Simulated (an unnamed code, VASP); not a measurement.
**SiO2 in two plane-wave programs**

Wanted: the spread between two codes on one cell, functional and k mesh. The cell is taken from a series of runs on this material, whose earlier steps may have relaxed, scaled, displaced or heated it; both programs get it as it stands.

Program: the unnamed code. Level of theory: plane waves, with VASP 6.6.1 beside it; PBEsol. Results are calculated unless marked as measured.

## (1) The structure

The structure is tetragonal, space group I4/mmm (No. 139). The conventional cell has a = 8.974 Å, b = 8.974 Å, c = 5.251 Å, α = 90.00°, β = 90.00°, γ = 90.00°. Nearest to Si lie 4 O at 1.61 Å. O has 2 Si at 1.61 Å nearest. Nearest to O lie 2 Si at 1.61 Å. Farther neighbours and most contacts between anions are not listed.

Coordinates:

```xyz
12
Lattice="-4.4869 4.4869 2.6256 4.4869 -4.4869 2.6256 4.4869 4.4869 -2.6256" Properties=species:S:1:pos:R:3 pbc="T T T"
Si    1.5874    1.5874    0.0000
Si   -2.8995    2.8995    2.6256
Si    2.8995   -2.8995    2.6256
Si    2.8995    2.8995    2.6256
O     2.2435    2.2435    1.3128
O     2.2435   -2.2435    1.3128
O    -2.2435    2.2435    1.3128
O     2.2435    2.2435   -1.3128
O     1.8792    0.0000    0.0000
O     0.0000    7.0947    0.0000
O     0.0000    1.8792    0.0000
O     7.0947    0.0000    0.0000
```

## (2) VASP: relaxation of cell and atoms, PBEsol

The relaxed volume is the usual yardstick between codes: in a stiff, nearly cubic crystal its relative difference is about their pressure difference at one cell divided by the bulk modulus.

Lines of VASP's logs that name or quote its potential files are left out.

INCAR

```
SYSTEM = SiO2
PREC = Accurate
ENCUT = 600
EDIFF = 1E-07
NELM = 120
ISMEAR = 0
SIGMA = 0.01
LREAL = .FALSE.
ALGO = Normal
GGA = PS
NBANDS = 44
LORBIT = 11
LWAVE = .FALSE.
LCHARG = .FALSE.
ISIF = 3
IBRION = 2
NSW = 80
EDIFFG = -0.005
LASPH = .TRUE.
GGA_COMPAT = .FALSE.
NELMIN = 4
EFERMI = MIDGAP
KPAR = 2
```

POSCAR

```
SiO2
1.0
   -4.4869240000      4.4869240000      2.6256220000
    4.4869240000     -4.4869240000      2.6256220000
    4.4869240000      4.4869240000     -2.6256220000
Si O
4 8
Direct
    0.1768894459      0.1768894459      0.3537788917
    0.8231105541      0.1768894459      0.0000000000
    0.1768894459      0.8231105541      0.0000000000
    0.8231105541      0.8231105541      0.6462211083
    0.5000000000      0.5000000000      0.5000000000
    0.0000000000      0.5000000000      0.0000000000
    0.5000000000      0.0000000000      0.0000000000
    0.0000000000      0.0000000000      0.5000000000
    0.0000000000      0.2094049286      0.2094049286
    0.7905951828      0.0000000000      0.7905951828
    0.2094049286      0.0000000000      0.2094049286
    0.0000000000      0.7905951828      0.7905951828
```

KPOINTS

```
Automatic mesh
0
Gamma
4 4 4
0 0 0
```

Potentials, in the order of the species: Si and O (PBE family, release 64).

Run with:

```
> mpirun -np 2 vasp_std
```

Numbers of over 12 decimals in the logs are rounded to 6 here.

The program printed:

```text
[banner, memory and clock lines left out]
running    2 mpi-ranks, on    1 nodes
 distrk:  each k-point on    1 cores,    2 groups
 distr:  one band on    1 cores,    1 groups

 POSCAR found type information on POSCAR SiO
 POSCAR found :  2 types and      12 ions
|                                                                             |
|               ----> ADVICE to this user running VASP <----                  |
|                                                                             |
|     You enforced a specific xc type in the INCAR file but a different       |
|     [... a line on the potential file left out ...]
|     I HOPE YOU KNOW WHAT YOU ARE DOING!                                     |
|                                                                             |

 LDA part: xc-table for (Slater+PW92), standard interpolation
 POSCAR, INCAR and KPOINTS ok, starting setup
 FFT: planning ... GRIDC
 FFT: planning ... GRID_SOFT
 FFT: planning ... GRID
 WAVECAR not read
 entering main loop
       N       E                     dE             d eps       ncg     rms          rms(c)
DAV:   1     0.480540590669E+03    0.48054E+03   -0.33895E+04  1144   0.144E+03
DAV:   2    -0.656672332077E+02   -0.54621E+03   -0.52501E+03  1504   0.323E+02
DAV:   3    -0.110498039074E+03   -0.44831E+02   -0.44591E+02  1384   0.985E+01
DAV:   4    -0.111196359858E+03   -0.69832E+00   -0.69686E+00  1400   0.135E+01
DAV:   5    -0.111210102582E+03   -0.13743E-01   -0.13733E-01  1388   0.184E+00    0.292E+01
DAV:   6    -0.988397875117E+02    0.12370E+02   -0.47560E+01  1328   0.311E+01    0.141E+01
DAV:   7    -0.986867015269E+02    0.15309E+00   -0.13699E+00  1360   0.470E+00    0.513E+00
DAV:   8    -0.986188872346E+02    0.67814E-01   -0.74458E-02  1392   0.167E+00    0.184E+00
DAV:   9    -0.986231283134E+02   -0.42411E-02   -0.37186E-02  1256   0.109E+00    0.427E-01
DAV:  10    -0.986341060932E+02   -0.10978E-01   -0.86263E-03  1220   0.391E-01    0.151E-01
DAV:  11    -0.986344876297E+02   -0.38154E-03   -0.30641E-03  1328   0.286E-01    0.655E-02
DAV:  12    -0.986345384586E+02   -0.50829E-04   -0.19370E-04  1292   0.739E-02    0.419E-02
DAV:  13    -0.986345533083E+02   -0.14850E-04   -0.15112E-05  1288   0.260E-02    0.137E-02
DAV:  14    -0.986345558780E+02   -0.25698E-05   -0.66205E-06  1244   0.148E-02    0.436E-03
DAV:  15    -0.986345559285E+02   -0.50464E-07   -0.50366E-07  1388   0.427E-03
   1 F= -.98634556E+02 E0= -.98634556E+02  d E =-.986346E+02
[...]
2 F= -.98634381E+02 E0= -.98634381E+02  d E =0.175422E-03
[...]
3 F= -.98634680E+02 E0= -.98634680E+02  d E =-.124112E-03
[...]
4 F= -.98634694E+02 E0= -.98634694E+02  d E =-.139819E-04
[...]
5 F= -.98634706E+02 E0= -.98634706E+02  d E =-.256627E-04
[...]
6 F= -.98634706E+02 E0= -.98634706E+02  d E =-.259765E-04
 curvature:  -0.28 expect dE=-0.638E-05 dE for cont linesearch -0.305E-08
 trial: gam= 0.28677 g(F)=  0.134E-04 g(S)=  0.935E-05 ort =-0.998E-06 (trialstep = 0.803E+00)
 search vector abs. value=  0.297E-04
 bond charge predicted
       N       E                     dE             d eps       ncg     rms          rms(c)
DAV:   1    -0.986347275383E+02   -0.21525E-04   -0.26486E-03  1184   0.277E-01    0.250E-02
DAV:   2    -0.986347195400E+02    0.79983E-05   -0.50446E-05  1432   0.439E-02    0.115E-02
DAV:   3    -0.986347165020E+02    0.30380E-05   -0.12329E-05  1412   0.234E-02    0.582E-03
DAV:   4    -0.986347160292E+02    0.47281E-06   -0.25121E-06  1284   0.909E-03    0.247E-03
DAV:   5    -0.986347158899E+02    0.13924E-06   -0.58627E-07  1372   0.450E-03    0.654E-04
DAV:   6    -0.986347158882E+02    0.17253E-08   -0.70424E-08   672   0.168E-03
   7 F= -.98634716E+02 E0= -.98634716E+02  d E =-.987119E-05
 trial-energy change:   -0.000010  1 .order   -0.000010   -0.000018   -0.000001
 step:   0.8659(harm=  0.8659)  dis= 0.00033  next Energy=   -98.634716 (dE=-0.971E-05)
 reached required accuracy - stopping structural energy minimisation
```

Hardware: 2 MPI ranks of Intel Xeon Platinum 8375C at 2.90GHz (Ice Lake), shared host.

Parts of OUTCAR (step 2):

```text
ion  position               nearest neighbor table
   1  0.177  0.177  0.354-   5 1.61   8 1.61   9 1.61  11 1.61
   2  0.823  0.177  0.000-   6 1.61   7 1.61  10 1.61   9 1.61
   3  0.177  0.823  0.000-   6 1.61   7 1.61  12 1.61  11 1.61
   4  0.823  0.823  0.646-   5 1.61   8 1.61  10 1.61  12 1.61
   5  0.500  0.500  0.500-   1 1.61   4 1.61
   6  0.000  0.500  0.000-   2 1.61   3 1.61
   7  0.500  0.000  0.000-   2 1.61   3 1.61
   8  0.000  0.000  0.500-   1 1.61   4 1.61
   9  0.000  0.209  0.209-   1 1.61   2 1.61
  10  0.791  0.000  0.791-   4 1.61   2 1.61
  11  0.209  0.000  0.209-   1 1.61   3 1.61
  12  0.000  0.791  0.791-   4 1.61   3 1.61

  LATTYP: Found a body centered tetragonal cell.
 ALAT       =     8.9738480000
 C/A-ratio  =     0.5851719352

 Subroutine GETGRP returns: Found 16 space group operations
 (whereof 16 operations were pure point group operations)

The static configuration has the point symmetry D_4h.

 Found     13 irreducible k-points:

   k-points           NKPTS =     13   k-points in BZ     NKDIM =     13   number of bands    NBANDS=     44

   dimension x,y,z NGX =    56 NGY =   56 NGZ =   56
   dimension x,y,z NGXF=   112 NGYF=  112 NGZF=  112

   ENCUT  =  600.0 eV  44.10 Ry    6.64 a.u.  13.72 13.72 13.72*2*pi/ulx,y,z

   NELECT =      64.0000    total number of electrons

 k-points in reciprocal lattice and weights: Automatic mesh
   0.00000000  0.00000000  0.00000000       0.016
   0.25000000  0.00000000  0.00000000       0.125
   0.50000000  0.00000000  0.00000000       0.062
   0.25000000  0.25000000  0.00000000       0.125
   0.50000000  0.25000000  0.00000000       0.250
  -0.25000000  0.25000000  0.00000000       0.062
   0.50000000  0.50000000  0.00000000       0.031
   0.25000000  0.25000000  0.25000000       0.031
  -0.25000000  0.25000000  0.25000000       0.062
   0.50000000  0.50000000  0.25000000       0.062
  -0.25000000  0.50000000  0.25000000       0.125
  -0.25000000 -0.25000000  0.25000000       0.031
   0.50000000  0.50000000  0.50000000       0.016

 average (electrostatic) potential at core
       1 -88.7138       2 -88.7138       3 -88.7138       4 -88.7138       5 -74.7676
       6 -74.7676       7 -74.7676       8 -74.7676       9 -74.7700      10 -74.7700
      11 -74.7700      12 -74.7700

 E-fermi :   1.5282

 k-point     1 :       0.0000    0.0000    0.0000
  band No.  band energies     occupation
    ...
     28      -2.5747      2.00000
     29      -2.0413      2.00000
     30      -1.8798      2.00000
     31      -1.2234      2.00000
     32      -1.2089      2.00000
     33       4.2642      0.00000
     34       7.1642      0.00000
     35       7.1706      0.00000
     36       7.6053      0.00000
     37       7.8886      0.00000
    ...

 k-point     2 :       0.2500    0.0000    0.0000
  band No.  band energies     occupation
    ...
     28      -2.5058      2.00000
     29      -2.1693      2.00000
     30      -1.9448      2.00000
     31      -1.6212      2.00000
     32      -1.3161      2.00000
     33       4.9600      0.00000
     34       7.2926      0.00000
     35       7.6790      0.00000
     36       7.8308      0.00000
     37       7.9711      0.00000
    ...

 k-point     3 :       0.5000    0.0000    0.0000
  band No.  band energies     occupation
    ...
     28      -2.3383      2.00000
     29      -2.3023      2.00000
     30      -1.9706      2.00000
     31      -1.7909      2.00000
     32      -1.4597      2.00000
     33       6.3977      0.00000
     34       6.6181      0.00000
     35       7.5103      0.00000
     36       7.5288      0.00000
     37       8.0942      0.00000
    ...

  Total       -0.0008237     -0.0008237      0.0004235      0.0000000      0.0000000     -0.0000000
  in kB       -0.0062354     -0.0062354      0.0032055      0.0000000      0.0000000     -0.0000000
  external PRESSURE =      -0.0030884 kB  Pullay stress =       0.0000000 kB

  energy-cutoff  :      600.00
  volume of cell :      211.66
      direct lattice vectors                 reciprocal lattice vectors
    -4.487815355  4.487815355  2.627241107     0.000000000  0.111412783  0.190313709
     4.487815355 -4.487815355  2.627241107     0.111412783  0.000000000  0.190313709
     4.487815355  4.487815355 -2.627241107     0.111412783  0.111412783  0.000000000

 POSITION                                       TOTAL-FORCE (eV/Angst)
 -----------------------------------------------------------------------------------
      1.58829      1.58829      0.00000         0.000856      0.000856     -0.000000
     -2.89952      2.89952      2.62724         0.000856     -0.000856      0.000000
      2.89952     -2.89952      2.62724        -0.000856      0.000856     -0.000000
      2.89952      2.89952      2.62724        -0.000856     -0.000856      0.000000
      2.24391      2.24391      1.31362         0.000000     -0.000000      0.000000
      2.24391     -2.24391      1.31362         0.000000     -0.000000      0.000000
      2.24391     -2.24391      3.94086         0.000000     -0.000000      0.000000
      6.73172     -2.24391      1.31362         0.000000     -0.000000      0.000000
      1.87896      0.00000      0.00000        -0.000070      0.000000      0.000000
      0.00000      7.09667      0.00000        -0.000000      0.000070     -0.000000
      4.48782     -2.60886      2.62724         0.000000     -0.000070      0.000000
      7.09667      0.00000      0.00000         0.000070     -0.000000     -0.000000
 -----------------------------------------------------------------------------------
    total drift:                               -0.001403     -0.001403     -0.000000

  FREE ENERGIE OF THE ION-ELECTRON SYSTEM (eV)
  ---------------------------------------------------
  free  energy   TOTEN  =       -98.6347158882 eV

  energy  without entropy=      -98.6347158882  energy(sigma->0) =      -98.63471589

 reached required accuracy - stopping structural energy minimisation

 total charge
# of ion       s       p       d       tot
------------------------------------------
    1        0.636   1.002   0.000   1.638
    2        0.636   1.002   0.000   1.638
    3        0.636   1.002   0.000   1.638
    4        0.636   1.002   0.000   1.638
    5        1.534   3.712   0.000   5.246
    6        1.534   3.712   0.000   5.246
    7        1.534   3.712   0.000   5.246
    8        1.534   3.712   0.000   5.246
    9        1.537   3.698   0.000   5.234
   10        1.537   3.698   0.000   5.234
   11        1.537   3.698   0.000   5.234
   12        1.537   3.698   0.000   5.234
--------------------------------------------------
tot         14.826  33.648   0.000  48.474

[... 3 further parts left out ...]
```

CONTCAR:

```
SiO2
   1.00000000000000
    -4.4878153548280446    4.4878153548280446    2.6272411066482300
     4.4878153548280446   -4.4878153548280446    2.6272411066482300
     4.4878153548280446    4.4878153548280446   -2.6272411066482300
  Si              O
     4     8
Direct
     0.1769559703130975    0.1769559703130975    0.3539119405261931
     0.8230440296869026    0.1769559703130975    0.0000000000000000
     0.1769559703130975    0.8230440296869026    0.0000000000000000
     0.8230440296869026    0.8230440296869026    0.6460880594738070
     0.5000000000000000    0.5000000000000000    0.5000000000000000
     0.0000000000000000    0.5000000000000000    0.0000000000000000
     0.5000000000000000    1.0000000000000000    0.0000000000000000
     0.0000000000000000    1.0000000000000000    0.5000000000000000
     0.0000000000000000    0.2093400967789436    0.2093400967789436
     0.7906600146210550    0.0000000000000000    0.7906600146210550
     0.2093400967789436    1.0000000000000000    0.2093400967789436
     0.0000000000000000    0.7906600146210550    0.7906600146210550
```

(Continued in part 2 of 2.)

[Lines on the potential files, build, host, timing and source positions are cut from VASP's logs without a mark.]

[Logs are printed without paths, hosts, clocks, repeated set-up lines and the standing remarks that a program may print on its own settings, such as how far it seeks lower states.]

[Hosts, paths, dates, database ids (printed as entryN), source tags and the programs' standing remarks are cut or masked in the printed files.]

[VASP runs that did not converge can be left out without a line of their own.]
